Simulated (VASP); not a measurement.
# LaIr2 (Fm-3m) in VASP: single point with PBE

Aim: the single point of LaIr2 with PBE.

Everything below comes from runs of VASP 6.6.1. Logs are shortened: lines on timing, memory, paths and dates and some standing lists are left out, and cuts for length are marked.

### 1 The cell of the first run

It takes space group Fm-3m (No. 225, cubic). Conventional cell: a = 5.948 Å, b = 5.948 Å, c = 5.948 Å, α = 90.00°, β = 90.00°, γ = 90.00°. La (site symmetry m-3m) has 8 Ir at 2.58 Å within 3.4 Å. Ir (site symmetry -43m) has 4 La at 2.58 Å and 6 Ir at 2.97 Å within 3.4 Å.

The cell was generated, and may not be a known phase.

### 2 Single point, PBE

The input, INCAR:

```
ALGO = Normal ; EDIFF = 1E-6
ENCUT = 500 ; GGA = PE
GGA_COMPAT = F ; ISIF = 2
ISMEAR = 0 ; LASPH = T
LCHARG = F ; LMAXMIX = 6
LREAL = F ; LWAVE = F
NBANDS = 22 ; NELM = 200
PREC = Accurate ; SIGMA = 0.1
```

The input, KPOINTS:

```
k-points
0
Gamma
  6 6 6
```

The input, POSCAR:

```
LaIr2
1.0
    0.0000000000      2.9739370000      2.9739370000
    2.9739370000      0.0000000000      2.9739370000
    2.9739370000      2.9739370000      0.0000000000
La Ir
1 2
Direct
    0.0000000000      0.0000000000      0.0000000000
    0.2500000000      0.2500000000      0.2500000000
    0.7500000000      0.7500000000      0.7500000000
```

Potentials or basis: VASP PAW PBE potentials, release 64 (La, Ir).

Launch:

```console
> cat potpaw_PBE.64/La/POTCAR potpaw_PBE.64/Ir/POTCAR > POTCAR
> mpirun -np 1 vasp_std > vasp.out
```

OUTCAR:

```text
EDIFF = 1E-6
   ENCUT = 500
   GGA = PE
   ISIF = 2
   ISMEAR = 0
   LASPH = T
   LREAL = F
   NELM = 200
   PREC = Accurate

 ion  position               nearest neighbor table
   1  0.000  0.000  0.000-   2 2.58   3 2.58   3 2.58   3 2.58   3 2.58   2 2.58   2 2.58   2 2.58

   2  0.250  0.250  0.250-   1 2.58   1 2.58   1 2.58   1 2.58   3 2.97   3 2.97   3 2.97   3 2.97
                             3 2.97   3 2.97
   3  0.750  0.750  0.750-   1 2.58   1 2.58   1 2.58   1 2.58   2 2.97   2 2.97   2 2.97   2 2.97
                             2 2.97   2 2.97

  LATTYP: Found a face centered cubic cell.
 ALAT       =     5.9478740000

  Lattice vectors:

 A1 = (   0.0000000000,   2.9739370000,   2.9739370000)
 A2 = (   2.9739370000,   0.0000000000,   2.9739370000)
 A3 = (   2.9739370000,   2.9739370000,   0.0000000000)

Analysis of symmetry for initial positions (statically):
=====================================================================
 Subroutine PRICEL returns:
 Original cell was already a primitive cell.

 Routine SETGRP: Setting up the symmetry group for a
 face centered cubic supercell.

 Subroutine GETGRP returns: Found 48 space group operations
 (whereof 48 operations were pure point group operations)
 out of a pool of 48 trial point group operations.

The static configuration has the point symmetry O_h .

Analysis of symmetry for dynamics (positions and initial velocities):
=====================================================================
 Subroutine PRICEL returns:
 Original cell was already a primitive cell.

 Routine SETGRP: Setting up the symmetry group for a
 face centered cubic supercell.

 Subroutine GETGRP returns: Found 48 space group operations
 (whereof 48 operations were pure point group operations)
 out of a pool of 48 trial point group operations.

The dynamic configuration has the point symmetry O_h .

 Subroutine INISYM returns: Found 48 space group operations
 (whereof 48 operations are pure point group operations),
 and found     1 'primitive' translations

----------------------------------------------------------------------------------------

                                     Primitive cell

  volume of cell :      52.6048

  direct lattice vectors                    reciprocal lattice vectors
     0.000000000  2.973937000  2.973937000    -0.168127301  0.168127301  0.168127301
     2.973937000  0.000000000  2.973937000     0.168127301 -0.168127301  0.168127301
     2.973937000  2.973937000  0.000000000     0.168127301  0.168127301 -0.168127301

  length of vectors
     4.205782039  4.205782039  4.205782039     0.291205027  0.291205027  0.291205027

  position of ions in fractional coordinates (direct lattice)
     0.000000000  0.000000000  0.000000000
     0.250000000  0.250000000  0.250000000
     0.750000000  0.750000000  0.750000000

  ion indices of the primitive-cell ions
   primitive index   ion index
                 1           1
                 2           2
                 3           3

----------------------------------------------------------------------------------------

 KPOINTS: k-points

Automatic generation of k-mesh.
 Grid dimensions read from file:
 generate k-points for:    6    6    6

 Generating k-lattice:

  Cartesian coordinates                     Fractional coordinates (reciprocal lattice)
    -0.028021217  0.028021217  0.028021217     0.166666667  0.000000000  0.000000000
     0.028021217 -0.028021217  0.028021217     0.000000000  0.166666667  0.000000000
     0.028021217  0.028021217 -0.028021217     0.000000000  0.000000000  0.166666667

  Length of vectors
     0.048534171  0.048534171  0.048534171

  Shift w.r.t. Gamma in fractional coordinates (k-lattice)
     0.000000000  0.000000000  0.000000000

 Subroutine IBZKPT returns following result:
 ===========================================

 Found     16 irreducible k-points:

 Following reciprocal coordinates:
            Coordinates               Weight
  0.000000  0.000000  0.000000      1.000000
  0.166667  0.000000  0.000000      8.000000
  0.333333  0.000000  0.000000      8.000000
  0.500000  0.000000  0.000000      4.000000
  0.166667  0.166667  0.000000      6.000000
  0.333333  0.166667  0.000000     24.000000
[... 8 lines left out ...]
 -0.333333  0.333333  0.166667     24.000000
 -0.333333  0.500000  0.166667     12.000000
   k-points           NKPTS =     16   k-points in BZ     NKDIM =     16   number of bands    NBANDS=     22
   number of dos      NEDOS =    301   number of ions     NIONS =      3
   total plane-waves  NPLWV =  32768
   dimension x,y,z NGX =    32 NGY =   32 NGZ =   32
   dimension x,y,z NGXF=    64 NGYF=   64 NGZF=   64
   ions per type =               1   2
   NGX,Y,Z   is equivalent  to a cutoff of  12.65, 12.65, 12.65 a.u.
   NGXF,Y,Z  is equivalent  to a cutoff of  25.30, 25.30, 25.30 a.u.
 SYSTEM =  unknown system
   PREC   = accura    normal or accurate (medium, high low for compatibility)
   ISTART =      0    job   : 0-new  1-cont  2-samecut
   ICHARG =      2    charge: 1-file 2-atom 10-const
   ISPIN  =      1    spin polarized calculation?
   LNONCOLLINEAR =      F non collinear calculations
   LSORBIT =      F    spin-orbit coupling
   LASPH  =      T    aspherical Exc in radial PAW
   ENCUT  =  500.0 eV  36.75 Ry    6.06 a.u.   7.67  7.67  7.67*2*pi/ulx,y,z
   NELM   =    200;   NELMIN=  2; NELMDL= -5     # of ELM steps
   EDIFF  = 0.1E-05   stopping-criterion for ELM
   LREAL  =      F    real-space projection
   EDIFFG = 0.1E-04   stopping-criterion for IOM
   NSW    =      0    number of steps for IOM
   IBRION =     -1    ionic relax: 0-MD 1-quasi-New 2-CG
   NFREE  =      0    steps in history (QN), initial steepest desc. (CG)
   ISIF   =      2    stress and relaxation
   ISYM   =      2    0-nonsym 1-usesym 2-fastsym
   POTIM  = 0.5000    time-step for ionic-motion
   TEBEG  =    0.0;   TEEND  =   0.0 temperature during run
   PSTRESS=    0.0 pullay stress
   NELECT =      29.0000    total number of electrons
   NUPDOWN=      -1.0000    fix difference up-down
   EMIN   =  10.00;   EMAX   =-10.00  energy-range for DOS
   EFERMI =   0.00;   METHOD = LEGACY
   ISMEAR =     0;   SIGMA  =   0.10  broadening in eV -4-tet -1-fermi 0-gaus
   EFERMI_NEDOS =   21; number of points for ismear=-14 and -15
   IALGO  =     38    algorithm
   IMIX   =      4    mixing-type and parameters
     AMIX     =   0.40;   BMIX     =  1.00
     AMIX_MAG =   1.60;   BMIX_MAG =  1.00
  volume/ion in A,a.u.               =      17.53       118.33
  Fermi-wavevector in a.u.,A,eV,Ry     =   1.342350  2.536673 24.516382  1.801903
  Thomas-Fermi vector in A             =   2.470511
   LORBIT       =      0    0 simple, 1 ext, 2 COOP (PROOUT), +10 PAW based schemes
   GGA     = PE    functional components
   LHFCALC =     F    Hartree Fock is set to
   AEXX    =    0.0000 exact exchange contribution
   IVDW    =     0    specifies the selected vdW correction
   LEPSILON=     F    determine dielectric tensor
   LRPA    =     F    only Hartree local field effects (RPA)
 non-spin polarized calculation
 Gauss-broadening in eV      SIGMA  =   0.10
  energy-cutoff  :      500.00
  volume of cell :       52.60
 maximum number of plane-waves:      1363
 NGX is ok and might be reduce to    32
   NGX = 15   NGY = 15   NGZ = 15

 number of electron      28.9999997 magnetization

 Free energy of the ion-electron system (eV)
  ---------------------------------------------------
  ext. energy  EPLUGINS =         0.00000000
  ---------------------------------------------------
  free energy    TOTEN  =       -18.76687327 eV

  energy without entropy =      -18.74852385  energy(sigma->0) =      -18.75769856

 E-fermi :  10.2636     XC(G=0): -12.5550

 val. band max:       10.2502041862   @ k =   0.5000   0.3333   0.1667
 cond. band min:      10.3015563816   @ k =  -0.1667   0.1667   0.0000
 fundamental gap:      0.0513521954
 Fermi energy:        10.2636085706

 k-point     1 :       0.0000    0.0000    0.0000
  band No.  band energies     occupation
      1     -20.6661      2.00000
      2      -5.3134      2.00000
      3      -5.3134      2.00000
      4      -5.3134      2.00000
      5       4.4513      2.00000
      6       4.6803      2.00000
[... 14 lines left out ...]
     21      14.5926      0.00000
     22      14.5927      0.00000

 k-point     2 :       0.1667    0.0000    0.0000
  band No.  band energies     occupation
      1     -20.6359      2.00000
      2      -5.4134      2.00000
      3      -5.2797      2.00000
      4      -5.2797      2.00000
      5       4.9104      2.00000
      6       4.9104      2.00000
[... 14 lines left out ...]
     21      14.6852      0.00000
     22      14.9803      0.00000

 k-point     3 :       0.3333    0.0000    0.0000
  band No.  band energies     occupation
      1     -20.5753      2.00000
      2      -5.5768      2.00000
      3      -5.2112      2.00000
      4      -5.2112      2.00000
      5       5.5864      2.00000
      6       5.5864      2.00000
[... 14 lines left out ...]
     21      14.7872      0.00000
     22      14.9994      0.00000

 k-point     4 :       0.5000    0.0000    0.0000
  band No.  band energies     occupation
      1     -20.5449      2.00000
      2      -5.6429      2.00000
      3      -5.1763      2.00000
      4      -5.1763      2.00000
      5       6.1892      2.00000
      6       6.3371      2.00000
[... 14 lines left out ...]
     21      14.8322      0.00000
     22      15.0090      0.00000

 k-point     5 :       0.1667    0.1667    0.0000
  band No.  band energies     occupation
      1     -20.6259      2.00000
      2      -5.4890      2.00000
      3      -5.2469      2.00000
      4      -5.2469      2.00000
      5       4.8653      2.00000
      6       5.0051      2.00000
[... 217 lines left out ...]
 k-point    14 :       0.5000    0.3333    0.1667
  band No.  band energies     occupation
      1     -20.5359      2.00000
      2      -5.6350      2.00000
      3      -5.2616      2.00000
      4      -5.1290      2.00000
      5       5.4413      2.00000
      6       5.5450      2.00000
[... 14 lines left out ...]
     21      14.9031      0.00000
     22      15.2047      0.00000

 k-point    15 :      -0.3333    0.3333    0.1667
  band No.  band energies     occupation
      1     -20.5160      2.00000
      2      -5.5226      2.00000
      3      -5.4148      2.00000
      4      -5.0961      2.00000
      5       5.3555      2.00000
      6       5.3821      2.00000
[... 14 lines left out ...]
     21      15.4619      0.00000
     22      15.5941      0.00000

 k-point    16 :      -0.3333    0.5000    0.1667
  band No.  band energies     occupation
      1     -20.5064      2.00000
      2      -5.7009      2.00000
      3      -5.2757      2.00000
      4      -5.0574      2.00000
      5       4.8720      2.00000
      6       5.3328      2.00000
[... 14 lines left out ...]
     21      15.6612      0.00000
     22      15.6703      0.00000

------------------------ aborting loop because EDIFF is reached ----------------------------------------

  FORCE on cell =-STRESS in cart. coord.  units (eV):
  Direction    XX          YY          ZZ          XY          YZ          ZX
  --------------------------------------------------------------------------------------
  -------------------------------------------------------------------------------------
  Total       16.8297721     16.8297721     16.8297721      0.0000000     -0.0000000      0.0000000
  in kB      512.5822102    512.5822102    512.5822102      0.0000000     -0.0000000      0.0000000
  external PRESSURE =     512.5822102 kB  Pullay stress =       0.0000000 kB

 VOLUME and BASIS-vectors are now :
 -----------------------------------------------------------------------------
  energy-cutoff  :      500.00
  volume of cell :       52.60
      direct lattice vectors                 reciprocal lattice vectors
     0.000000000  2.973937000  2.973937000    -0.168127301  0.168127301  0.168127301
     2.973937000  0.000000000  2.973937000     0.168127301 -0.168127301  0.168127301
     2.973937000  2.973937000  0.000000000     0.168127301  0.168127301 -0.168127301

 POSITION                                       TOTAL-FORCE (eV/Angst)
 -----------------------------------------------------------------------------------
      0.00000      0.00000      0.00000         0.000000     -0.000000     -0.000000
      1.48697      1.48697      1.48697         0.000000      0.000000     -0.000000
      4.46091      4.46091      4.46091        -0.000000     -0.000000      0.000000
 -----------------------------------------------------------------------------------
    total drift:                               -0.000000     -0.000000      0.000000

  FREE ENERGIE OF THE ION-ELECTRON SYSTEM (eV)
  ---------------------------------------------------
  free  energy   TOTEN  =       -18.7668732715 eV

  energy  without entropy=      -18.7485238516  energy(sigma->0) =      -18.75769856
```

Wall time 17 s (1 thread of Intel Xeon 8481C, shared host); peak memory 0.19 GiB.

What came out:

```yaml
Free_energy: -18.7669 eV
Pressure: 51.3 GPa
Band_gap_on_the_k_mesh: zero (an odd number of electrons rules out a gap without spin polarisation)
```

Levels at points of the mesh, in eV from the Fermi level:
```csv
k point,band 11,band 12,band 13,band 14,band 15,band 16,band 17,band 18
"(0.00, 0.00, 0.00)",-1.42,-1.42,-1.42,0.79,0.79,1.80,1.80,1.80
"(0.50, 0.00, 0.00)",-2.93,-2.93,-1.75,-0.29,-0.29,0.94,3.66,4.31
"(0.50, 0.50, 0.00)",-2.11,-2.09,-1.21,0.66,0.66,2.23,2.44,3.87
```

Caveat: the cell stands under pressure; spin-orbit coupling is left out, which moves the levels of the heavy elements.

The gap in the log of VASP goes by the Fermi energy; the results here count the filled bands.